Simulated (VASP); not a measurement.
**What goes wrong when SrZn2Ge2 is relaxed with a bad input**

Some relaxations of SrZn2Ge2 get a fault in the input on purpose. Which of them show, and how? The starting structure is a cell with measured lattice constants from the literature and the atomic positions of a computed structure of the Materials Project. The first relaxation on each setting starts from this cell expanded by 3 % in volume.

Calculated with VASP 6.6.1; Kohn-Sham DFT with plane waves and PAW; PBEsol.

### 1. The structure

It takes space group I4/mmm (No. 139, tetragonal). Conventional cell: a = 4.391 Å, b = 4.391 Å, c = 10.632 Å, α = 90.00°, β = 90.00°, γ = 90.00°. Sr has 8 Ge at 3.36 Å and 8 Zn at 3.45 Å nearest. Ge has 1 Ge at 2.56 Å and 4 Zn at 2.59 Å and 4 Sr at 3.36 Å nearest. Zn has 4 Ge at 2.59 Å and 4 Zn at 3.10 Å and 4 Sr at 3.45 Å nearest. Farther neighbours are not listed.

### 2. Reference relaxation

This run starts from the cell of an earlier relaxation, which isn't shown; the restart sets up the plane waves anew.

Contents of INCAR:

```
SYSTEM = SrZn2Ge2
PREC = Accurate
ENCUT = 450
EDIFF = 1E-06
NELM = 100
ISMEAR = 1
SIGMA = 0.15
LREAL = .FALSE.
ALGO = Normal
GGA = PS
NBANDS = 38
LORBIT = 11
LWAVE = .FALSE.
LCHARG = .FALSE.
KPAR = 8
IBRION = 2
NSW = 50
ISIF = 3
EDIFFG = -0.006
```

Contents of POSCAR:

```
SrZn2Ge2
1.0
   -2.1774893965      2.1774893965      5.2292068531
    2.1774893965     -2.1774893965      5.2292068531
    2.1774893965      2.1774893965     -5.2292068531
Sr Ge Zn
1 2 2
Direct
    0.0000000000      0.0000000000      0.0000000000
    0.3793826079      0.3793826079      0.0000000000
    0.6206173921      0.6206173921      0.0000000000
    0.7500000000      0.2500000000      0.5000000000
    0.2500000000      0.7500000000      0.5000000000
```

Contents of KPOINTS:

```
Automatic mesh
0
Gamma
10 10 10
0 0 0
```

PAW data sets: Sr_sv, Ge_d and Zn (PBE family, release 64).

On the command line:

```bash
> mpirun -np 8 vasp_std
```

Log:

```text
[banner, memory and clock lines left out]
running    8 mpi-ranks, on    1 nodes
 distrk:  each k-point on    1 cores,    8 groups
 distr:  one band on    1 cores,    1 groups

 POSCAR found type information on POSCAR SrGeZn
 POSCAR found :  3 types and       5 ions
|                                                                             |
|           W    W    AA    RRRRR   N    N  II  N    N   GGGG   !!!           |
|           W    W   A  A   R    R  NN   N  II  NN   N  G    G  !!!           |
|           W    W  A    A  R    R  N N  N  II  N N  N  G       !!!           |
|           W WW W  AAAAAA  RRRRR   N  N N  II  N  N N  G  GGG   !            |
|           WW  WW  A    A  R   R   N   NN  II  N   NN  G    G                |
|           W    W  A    A  R    R  N    N  II  N    N   GGGG   !!!           |
|                                                                             |
|     For optimal performance we recommend to set                             |
|       NCORE = 2 up to number-of-cores-per-socket                            |
|     NCORE specifies how many cores store one orbital (NPAR=cpu/NCORE).      |
|     This setting can greatly improve the performance of VASP for DFT.       |
|     The default, NCORE=1 might be grossly inefficient on modern             |
|     multi-core architectures or massively parallel machines. Do your        |
|     Unfortunately you need to use the default for GW and RPA                |
|     calculations (for HF NCORE is supported but not extensively tested      |
|     yet).                                                                   |
|                                                                             |

|                                                                             |
|               ----> ADVICE to this user running VASP <----                  |
|                                                                             |
|     You enforced a specific xc type in the INCAR file but a different       |
|     [... a line on the potential file left out ...]
|     I HOPE YOU KNOW WHAT YOU ARE DOING!                                     |
|                                                                             |

 LDA part: xc-table for (Slater+PW92), standard interpolation
 POSCAR, INCAR and KPOINTS ok, starting setup
 FFT: planning ... GRIDC
 FFT: planning ... GRID_SOFT
 FFT: planning ... GRID
 WAVECAR not read
 entering main loop
       N       E                     dE             d eps       ncg     rms          rms(c)
DAV:   1     0.550765171228E+03    0.55077E+03   -0.27568E+04  8996   0.331E+03
DAV:   2     0.722963998772E+02   -0.47847E+03   -0.46147E+03  7752   0.769E+02
DAV:   3    -0.129743522807E+02   -0.85271E+02   -0.83980E+02  8384   0.203E+02
DAV:   4    -0.175804099781E+02   -0.46061E+01   -0.45763E+01 10218   0.511E+01
DAV:   5    -0.177525154246E+02   -0.17211E+00   -0.17194E+00 11716   0.899E+00    0.191E+01
DAV:   6    -0.169012424625E+02    0.85127E+00   -0.43710E+00 10712   0.308E+01    0.108E+01
DAV:   7    -0.168526756203E+02    0.48567E-01   -0.10406E+00  9568   0.103E+01    0.386E+00
DAV:   8    -0.168412063070E+02    0.11469E-01   -0.88973E-02 10868   0.311E+00    0.708E-01
DAV:   9    -0.168398749899E+02    0.13313E-02   -0.11786E-02 10920   0.675E-01    0.168E-01
DAV:  10    -0.168398225394E+02    0.52450E-04   -0.15455E-03 10048   0.298E-01    0.754E-02
DAV:  11    -0.168398319544E+02   -0.94150E-05   -0.19642E-04  9794   0.116E-01    0.178E-02
DAV:  12    -0.168398343222E+02   -0.23678E-05   -0.19397E-05  9064   0.356E-02    0.835E-03
DAV:  13    -0.168398348428E+02   -0.52062E-06   -0.31717E-06  8456   0.170E-02
   1 F= -.16839835E+02 E0= -.16839648E+02  d E =-.168398E+02
[...]
2 F= -.16839871E+02 E0= -.16839691E+02  d E =-.361015E-04
[...]
3 F= -.16839853E+02 E0= -.16839668E+02  d E =-.180501E-04
[...]
4 F= -.16839865E+02 E0= -.16839682E+02  d E =-.298794E-04
[...]
5 F= -.16839864E+02 E0= -.16839682E+02  d E =-.294702E-04
[...]
6 F= -.16839865E+02 E0= -.16839682E+02  d E =-.298663E-04
[...]
7 F= -.16839873E+02 E0= -.16839694E+02  d E =-.817043E-05
 trial-energy change:   -0.000008  1 .order   -0.000001   -0.000013    0.000010
 step:   0.7692(harm=  0.5245)  dis= 0.00000  next Energy=   -16.839874 (dE=-0.904E-05)
 bond charge predicted
       N       E                     dE             d eps       ncg     rms          rms(c)
DAV:   1    -0.168398760121E+02   -0.32701E-05   -0.57082E-05  9162   0.947E-02    0.135E-02
DAV:   2    -0.168398731733E+02    0.28388E-05   -0.12108E-05  8570   0.494E-02    0.569E-03
DAV:   3    -0.168398725471E+02    0.62618E-06   -0.69135E-07  4266   0.107E-02
   8 F= -.16839873E+02 E0= -.16839693E+02  d E =-.783796E-05
 curvature:  -0.11 expect dE=-0.965E-06 dE for cont linesearch -0.931E-06
 trial: gam=-0.22304 g(F)=  0.198E-09 g(S)=  0.839E-05 ort = 0.867E-05 (trialstep = 0.903E+00)
 search vector abs. value=  0.499E-05
 reached required accuracy - stopping structural energy minimisation
```

It took 2.1 min on 8 MPI ranks of Intel Xeon 6975P-C (Granite Rapids), shared host; peak memory 4.2 GiB; 17 min of CPU time.

The logs omit lines about the potential files and the build; timing stands in the text.

OUTCAR, selected parts (step 2):

```text
ion  position               nearest neighbor table
   1  0.000  0.000  0.000-   3 3.33   3 3.33   3 3.33   2 3.33   3 3.33   2 3.33   2 3.33   2 3.33
                             5 3.40   4 3.40   5 3.40   4 3.40   4 3.40   4 3.40   5 3.40   5 3.40
   2  0.379  0.379  0.000-   3 2.52   4 2.56   5 2.56   5 2.56   4 2.56   1 3.33   1 3.33   1 3.33
                             1 3.33   1 3.97
   3  0.621  0.621  0.000-   2 2.52   4 2.56   5 2.56   4 2.56   5 2.56   1 3.33   1 3.33   1 3.33
                             1 3.33   1 3.97
   4  0.750  0.250  0.500-   2 2.56   3 2.56   2 2.56   3 2.56   1 3.40   1 3.40   1 3.40   1 3.40

  LATTYP: Found a body centered tetragonal cell.
 ALAT       =     4.3549787930
 C/A-ratio  =     2.4014844166

 Subroutine GETGRP returns: Found 16 space group operations
 (whereof 16 operations were pure point group operations)

The static configuration has the point symmetry D_4h.

 Found    102 irreducible k-points:

   k-points           NKPTS =    102   k-points in BZ     NKDIM =    102   number of bands    NBANDS=     38

   dimension x,y,z NGX =    42 NGY =   42 NGZ =   42
   dimension x,y,z NGXF=    84 NGYF=   84 NGZF=   84

   ENCUT  =  450.0 eV  33.07 Ry    5.75 a.u.  10.50 10.50 10.50*2*pi/ulx,y,z

   NELECT =      62.0000    total number of electrons

 k-points in reciprocal lattice and weights: Automatic mesh
   0.00000000  0.00000000  0.00000000       0.001
   0.10000000  0.00000000 -0.00000000       0.008
   0.20000000  0.00000000 -0.00000000       0.008
   0.30000000  0.00000000  0.00000000       0.008
   0.40000000 -0.00000000  0.00000000       0.008
   0.50000000  0.00000000  0.00000000       0.004
   0.10000000  0.10000000  0.00000000       0.008
   0.20000000  0.10000000  0.00000000       0.016
   0.30000000  0.10000000  0.00000000       0.016
[...]
-0.40000000 -0.40000000  0.40000000       0.002
   0.50000000  0.50000000  0.50000000       0.001

 average (electrostatic) potential at core
       1 -36.6524       2 -74.2435       3 -74.2435       4 -35.1746       5 -35.1746

 E-fermi :   4.7237

 k-point     1 :       0.0000    0.0000    0.0000
  band No.  band energies     occupation
    ...
     29       2.1913      2.00000
     30       4.2026      2.00001
     31       4.2614      2.00012
     32       4.2614      2.00012
     33       4.5914      2.01625
     34       6.1212     -0.00000
     35       6.8515     -0.00000
     36       8.2802      0.00000
     37       9.3389      0.00000
     38      10.2109      0.00000

 k-point     2 :       0.1000    0.0000   -0.0000
  band No.  band energies     occupation
    ...
     28       1.7016      2.00000
     29       2.2767      2.00000
     30       3.5301      2.00000
     31       4.1552      2.00000
     32       4.6205      1.91152
     33       5.2524     -0.00001
     34       6.1859     -0.00000
     35       7.4119     -0.00000
     36       8.5033      0.00000
     37       9.2371      0.00000
    ...

 k-point     3 :       0.2000    0.0000   -0.0000
  band No.  band energies     occupation
    ...
     27      -0.3126      2.00000
     28       0.9533      2.00000
     29       2.4929      2.00000
     30       2.8337      2.00000
     31       3.9590      2.00000
     32       4.9748     -0.03943
     33       5.9505     -0.00000
     34       6.8684     -0.00000
     35       8.3605      0.00000
     36       8.6933      0.00000
    ...

  Total       -0.0099723     -0.0099723     -0.0259060      0.0000000      0.0000000      0.0000000
  in kB       -0.1612625     -0.1612625     -0.4189286      0.0000000      0.0000000      0.0000000
  external PRESSURE =      -0.2471512 kB  Pullay stress =       0.0000000 kB

  energy-cutoff  :      450.00
  volume of cell :       99.08
      direct lattice vectors                 reciprocal lattice vectors
    -2.177079810  2.177079810  5.225921914     0.000000000  0.229665443  0.095676898
     2.177079810 -2.177079810  5.225921914     0.229665443  0.000000000  0.095676898
     2.177079810  2.177079810 -5.225921914     0.229665443  0.229665443  0.000000000

 POSITION                                       TOTAL-FORCE (eV/Angst)
 -----------------------------------------------------------------------------------
     -0.00000      0.00000      0.00000        -0.000000     -0.000000     -0.000000
      0.00000      0.00000      3.96529         0.000000      0.000000      0.000045
      0.00000      0.00000      6.48655        -0.000000      0.000000     -0.000045
      0.00000      2.17708      2.61296        -0.000000     -0.000000     -0.000000
      2.17708      0.00000      2.61296         0.000000     -0.000000      0.000000
 -----------------------------------------------------------------------------------
    total drift:                               -0.000000     -0.000000      0.000000

  FREE ENERGIE OF THE ION-ELECTRON SYSTEM (eV)
  ---------------------------------------------------
  free  energy   TOTEN  =       -16.8398725471 eV

  energy  without entropy=      -16.8393337911  energy(sigma->0) =      -16.83969296

 reached required accuracy - stopping structural energy minimisation

 total charge
# of ion       s       p       d       tot
------------------------------------------
    1        2.008   5.736   0.256   8.000
    2        1.131   1.259  10.009  12.399
    3        1.131   1.259  10.009  12.399
    4        0.607   0.477   9.728  10.811
    5        0.607   0.477   9.728  10.811
--------------------------------------------------
tot          5.484   9.207  39.730  54.420

[... 3 further parts left out ...]
```

The PAW data sets were made with PBE, which is usual practice but a small mismatch for other functionals. The run keeps the 16 symmetry operations of its start, so it cannot find a distortion of lower symmetry.

The reference relaxation ends at 19.815 Å³ an atom.

### 3. Relaxation with one electron too many

A slip made on purpose: one electron too many. Against step 2 the input has NELECT = 63 (also changed: NELM).

INCAR, as its differences from that of step 2:

```diff
@@ -4,3 +4,3 @@
 EDIFF = 1E-06
-NELM = 100
+NELM = 60
 ISMEAR = 1
@@ -19 +19,2 @@
 EDIFFG = -0.006
+NELECT = 63
```

Contents of POSCAR:

```
SrZn2Ge2
1.0
   -2.2172390376      2.2172390376      5.3686370866
    2.2172390376     -2.2172390376      5.3686370866
    2.2172390376      2.2172390376     -5.3686370866
Sr Ge Zn
1 2 2
Direct
    0.0000000000      0.0000000000      0.0000000000
    0.3795852700      0.3795852700      0.0000000000
    0.6204147300      0.6204147300      0.0000000000
    0.7500000000      0.2500000000      0.5000000000
    0.2500000000      0.7500000000      0.5000000000
```

KPOINTS is that of step 2.

On the command line:

```bash
> mpirun -np 8 vasp_std
```

Log:

```text
[banner, memory and clock lines left out]
running    8 mpi-ranks, on    1 nodes
[...]
[... a notice as in an earlier step ...]

 [... a notice as in an earlier step ...]

 LDA part: xc-table for (Slater+PW92), standard interpolation
 POSCAR, INCAR and KPOINTS ok, starting setup
[...]
entering main loop
       N       E                     dE             d eps       ncg     rms          rms(c)
DAV:   1     0.575735860132E+03    0.57574E+03   -0.27869E+04  8918   0.326E+03
DAV:   2     0.809971409578E+02   -0.49474E+03   -0.47818E+03  7752   0.788E+02
DAV:   3    -0.790811213217E+01   -0.88905E+02   -0.87263E+02  8364   0.207E+02
DAV:   4    -0.128942185593E+02   -0.49861E+01   -0.49301E+01 10136   0.526E+01
DAV:   5    -0.130908931313E+02   -0.19667E+00   -0.19644E+00 11894   0.931E+00BRMIX: very serious problems
 the old and the new charge density differ
 old charge density:    62.00000 new   63.00000
BRMIX: very serious problems
 the old and the new charge density differ
 old charge density:    62.00000 new   63.00000
[...]
DAV:   8    -0.123503625402E+02    0.98360E-02   -0.69709E-02 11548   0.280E+00    0.614E-01
DAV:   9    -0.123491905028E+02    0.11720E-02   -0.75794E-03 10006   0.538E-01    0.171E-01
DAV:  10    -0.123491242650E+02    0.66238E-04   -0.13275E-03  9828   0.242E-01    0.580E-02
DAV:  11    -0.123491295966E+02   -0.53316E-05   -0.72516E-05  9674   0.555E-02    0.192E-02
DAV:  12    -0.123491306725E+02   -0.10760E-05   -0.77681E-06  8138   0.169E-02    0.752E-03
DAV:  13    -0.123491311015E+02   -0.42895E-06   -0.62670E-07  5654   0.510E-03
   1 F= -.12349131E+02 E0= -.12348739E+02  d E =-.123491E+02
[... from here on, the cycles between the ionic steps are left out ...]
   2 F= -.12779540E+02 E0= -.12779306E+02  d E =-.430409E+00
   3 F= -.12780765E+02 E0= -.12780504E+02  d E =-.431634E+00
   4 F= -.12780751E+02 E0= -.12780499E+02  d E =-.431620E+00
   5 F= -.12792430E+02 E0= -.12792135E+02  d E =-.116784E-01
   6 F= -.12819770E+02 E0= -.12819675E+02  d E =-.390186E-01
   7 F= -.12836208E+02 E0= -.12835840E+02  d E =-.554566E-01
[...]
hard stop encountered!  aborting job ...
[...]
|     The electronic self-consistency was not achieved in the given           |
[...]
soft stop encountered!  aborting job ...
   8 F= -.12847415E+02 E0= -.12846945E+02  d E =-.140893E-02
 deleting file STOPCAR
```

The job ended after 6.8 min (8 MPI ranks; peak memory 4.8 GiB).

The run was stopped at its time limit, after 8 ionic steps.

### 4. Relaxation with a k mesh far too coarse

A slip made on purpose: a k mesh far too coarse. Against step 2 the input has a 1×1×1 mesh (also changed: NELM, NCORE and KPAR).

INCAR, as its differences from that of step 3:

```diff
@@ -14,3 +14,3 @@
 LCHARG = .FALSE.
-KPAR = 8
+NCORE = 8
 IBRION = 2
@@ -19,2 +19 @@
 EDIFFG = -0.006
-NELECT = 63
```

POSCAR is that of step 3.

Contents of KPOINTS:

```
Automatic mesh
0
Gamma
1 1 1
0 0 0
```

On the command line:

```bash
> mpirun -np 8 vasp_std
```

Log:

```text
[banner, memory and clock lines left out]
running    8 mpi-ranks, on    1 nodes
[...]
[... a notice as in an earlier step ...]

 [... a notice as in an earlier step ...]

 LDA part: xc-table for (Slater+PW92), standard interpolation
 POSCAR, INCAR and KPOINTS ok, starting setup
[...]
entering main loop
       N       E                     dE             d eps       ncg     rms          rms(c)
DAV:   1     0.560040796902E+03    0.56004E+03   -0.28143E+04    90   0.318E+03
DAV:   2     0.836408062453E+02   -0.47640E+03   -0.46397E+03    76   0.817E+02
DAV:   3    -0.570458781967E+01   -0.89345E+02   -0.86602E+02    88   0.205E+02
DAV:   4    -0.106756390958E+02   -0.49711E+01   -0.49499E+01    88   0.541E+01
[...]
DAV:  16    -0.941220476353E+01   -0.11440E-04   -0.36852E-06    80   0.137E-02    0.780E-02
DAV:  17    -0.941218965182E+01    0.15112E-04   -0.93738E-06    72   0.258E-02    0.297E-03
DAV:  18    -0.941218979045E+01   -0.13863E-06   -0.16531E-06    60   0.632E-03
   1 F= -.94121898E+01 E0= -.93798355E+01  d E =-.941219E+01
[... from here on, the cycles between the ionic steps are left out ...]
   2 F= -.10586496E+02 E0= -.10549937E+02  d E =-.117431E+01
   3 F= -.10654665E+02 E0= -.10618326E+02  d E =-.124248E+01
   4 F= -.11107745E+02 E0= -.11082907E+02  d E =-.453080E+00
   5 F= -.11172563E+02 E0= -.11144354E+02  d E =-.517898E+00
   6 F= -.11172754E+02 E0= -.11144544E+02  d E =-.518088E+00
   7 F= -.11201305E+02 E0= -.11173096E+02  d E =-.285510E-01
   8 F= -.11201991E+02 E0= -.11173782E+02  d E =-.292372E-01
   9 F= -.11201973E+02 E0= -.11173764E+02  d E =-.292194E-01
  10 F= -.11202315E+02 E0= -.11174106E+02  d E =-.341911E-03
  11 F= -.11202360E+02 E0= -.11174151E+02  d E =-.386385E-03
  12 F= -.11202405E+02 E0= -.11174196E+02  d E =-.431589E-03
  13 F= -.11202404E+02 E0= -.11174195E+02  d E =-.430491E-03
  14 F= -.11202453E+02 E0= -.11174244E+02  d E =-.493579E-04
 trial-energy change:   -0.000049  1 .order   -0.000054   -0.000123    0.000015
 step:   1.1940(harm=  1.2255)  dis= 0.00168  next Energy=   -11.202454 (dE=-0.504E-04)
 reached required accuracy - stopping structural energy minimisation
```

Run time: 20 s. Hardware: 8 MPI ranks; peak memory 1.2 GiB; 1.7 min of CPU time.

From OUTCAR (step 4):

```text
  Total        0.0141749      0.0141749      0.0067026      0.0000000      0.0000000      0.0000000
  in kB        0.1940530      0.1940530      0.0917582      0.0000000      0.0000000      0.0000000
  external PRESSURE =       0.1599547 kB  Pullay stress =       0.0000000 kB

 POSITION                                       TOTAL-FORCE (eV/Angst)
 -----------------------------------------------------------------------------------
      0.00000      0.00000      0.00000        -0.000000     -0.000000      0.000000
      0.00000      0.00000      3.25958        -0.000000     -0.000000     -0.004421
      0.00000      0.00000      5.73699         0.000000      0.000000      0.004421
      0.00000      2.55036      2.24914        -0.000000     -0.000000      0.000000
      2.55036      0.00000      2.24914        -0.000000     -0.000000      0.000000
 -----------------------------------------------------------------------------------
    total drift:                               -0.000000     -0.000000      0.000000

  FREE ENERGIE OF THE ION-ELECTRON SYSTEM (eV)
  ---------------------------------------------------
  free  energy   TOTEN  =       -11.2024531438 eV

  energy  without entropy=      -11.1178267056  energy(sigma->0) =      -11.17424433

[... 1 part as in an earlier step ...]

[... 3 further parts left out ...]
[key lines of the parts left out:]
E-fermi :   2.7693
```

Logs of long relaxations may skip ionic steps without a mark.

With a k mesh far too coarse the cell ends at 23.407 Å³ an atom, +18.12 % from the reference, a by +17.1 % and c by -13.9 %.

(Continued in part 2 of 2.)

[Lines on the potential files, build, host, timing and source positions are cut from VASP's logs without a mark.]

[Logs are printed without paths, hosts, clocks, repeated set-up lines and the standing remarks that a program may print on its own settings, such as how far it seeks lower states.]

[Hosts, paths, dates, database ids (printed as entryN), source tags and the programs' standing remarks are cut or masked in the printed files.]
